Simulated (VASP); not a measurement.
# HfGeS (P4/nmm) in VASP: a series of runs, part 2 of 2

VASP 6.6.1. Earlier steps stand in the parts before.

**3. Single point, PBEsol**

This run uses another cell than the first one, of 16.92 Å³/atom.

Input file INCAR:

```
SYSTEM = HfGeS
ALGO     = Normal         ! electronic algorithm
EDIFF    = 1E-7           ! SCF threshold, eV
ENCUT    = 520            ! plane-wave cutoff, eV
GGA      = PS             ! functional
ISIF     = 2              ! what is computed and relaxed
ISMEAR   = 0              ! smearing method
LASPH    = .True.         ! aspherical terms in the spheres
LCHARG   = .False.        ! write CHGCAR
LREAL    = .False.        ! projectors in reciprocal space
LWAVE    = .False.        ! write WAVECAR
NBANDS   = 39             ! bands
NELM     = 100            ! most SCF steps
PREC     = Accurate       ! precision mode
SIGMA    = 0.1            ! smearing width, eV
```

Input file KPOINTS:

```
k-points
0
Gamma
  10 10 6
  0 0 0
```

Input file POSCAR:

```
HfGeS
1.0
    3.5848082523      0.0000000000      0.0000000000
    0.0000000000      3.5848082523      0.0000000000
    0.0000000000      0.0000000000      7.8988529075
Hf Ge S
2 2 2
Direct
    0.0000000000      0.5000000000      0.2754421341
    0.5000000000      0.0000000000      0.7245578659
    0.0000000000      0.0000000000      0.0000000000
    0.5000000000      0.5000000000      0.0000000000
    0.0000000000      0.5000000000      0.6188444677
    0.5000000000      0.0000000000      0.3811555323
```

Potentials or basis: VASP PAW PBE potentials, release 64 (Hf_pv, Ge_d, S).

Run with:

```
> cat potpaw_PBE.64/Hf_pv/POTCAR potpaw_PBE.64/Ge_d/POTCAR potpaw_PBE.64/S/POTCAR > POTCAR
> mpirun -np 1 vasp_std > vasp.out
```

OUTCAR:

```text
SYSTEM = HfGeS
   EDIFF = 1E-7
   ENCUT = 520
   GGA = PS
   ISIF = 2
   ISMEAR = 0
   LASPH = .True.
   LREAL = .False.
   NELM = 100
   PREC = Accurate

 ion  position               nearest neighbor table
   1  0.000  0.500  0.275-   6 2.67   6 2.67   6 2.67   6 2.67   5 2.71   3 2.82   4 2.82   4 2.82
                             3 2.82
   2  0.500  0.000  0.725-   5 2.67   5 2.67   5 2.67   5 2.67   6 2.71   3 2.82   3 2.82   4 2.82
                             4 2.82
[... 1224 lines left out ...]
  -------------------------------------------------------------------------------------
  Total       -0.2798631     -0.2798631     -0.3115421      0.0000000      0.0000000     -0.0000000
  in kB       -4.4173350     -4.4173350     -4.9173540      0.0000000      0.0000000     -0.0000000
  external PRESSURE =      -4.5840080 kB  Pullay stress =       0.0000000 kB

 VOLUME and BASIS-vectors are now :
 -----------------------------------------------------------------------------
  energy-cutoff  :      520.00
  volume of cell :      101.51
      direct lattice vectors                 reciprocal lattice vectors
     3.584808252  0.000000000  0.000000000     0.278954948  0.000000000  0.000000000
     0.000000000  3.584808252  0.000000000     0.000000000  0.278954948  0.000000000
     0.000000000  0.000000000  7.898852908     0.000000000  0.000000000  0.126600661

 POSITION                                       TOTAL-FORCE (eV/Angst)
 -----------------------------------------------------------------------------------
      0.00000      1.79240      2.17568        -0.000000     -0.000000      0.007861
      1.79240      0.00000      5.72318        -0.000000      0.000000     -0.007861
      0.00000      0.00000      0.00000        -0.000000      0.000000     -0.000000
      1.79240      1.79240      0.00000         0.000000     -0.000000     -0.000000
      0.00000      1.79240      4.88816        -0.000000      0.000000      0.019594
      1.79240      0.00000      3.01069         0.000000      0.000000     -0.019594
 -----------------------------------------------------------------------------------
    total drift:                                0.000000      0.000000      0.000000

  FREE ENERGIE OF THE ION-ELECTRON SYSTEM (eV)
  ---------------------------------------------------
  free  energy   TOTEN  =       -46.6635285375 eV

  energy  without entropy=      -46.6566723830  energy(sigma->0) =      -46.66010046
```

stdout:

```text
POSCAR found type information on POSCAR HfGeS
 POSCAR found :  3 types and       6 ions
 scaLAPACK will be used
 -----------------------------------------------------------------------------
|                                                                             |
|                                                                             |
|     You enforced a specific xc type in the INCAR file but a different       |
|     I HOPE YOU KNOW WHAT YOU ARE DOING!                                     |
|                                                                             |
 -----------------------------------------------------------------------------

 LDA part: xc-table for (Slater+PW92), standard interpolation
 POSCAR, INCAR and KPOINTS ok, starting setup
 FFT: planning ... GRIDC
 FFT: planning ... GRID_SOFT
 FFT: planning ... GRID
 WAVECAR not read
 entering main loop
```

Wall time 2.8 min (1 thread of AMD EPYC 9R45 (Zen 5), shared host); peak memory 0.38 GiB.

What came out:

- Free energy: -46.6635 eV
- Pressure: -0.5 GPa
- Largest force: 0.020 eV/Å
- Band gap on the k mesh: zero (bands 30 and 31 overlap by 0.72 eV)

Forces on the atoms (eV/Å):
```
Hf   0.000  0.000  0.008
Hf   0.000  0.000 -0.008
Ge   0.000  0.000  0.000
Ge   0.000  0.000  0.000
S    0.000  0.000  0.020
S    0.000  0.000 -0.020
```

Caveat: the PAW data sets were made with another functional, which shifts forces and pressure a little; spin-orbit coupling is left out, which moves the levels of the heavy elements.
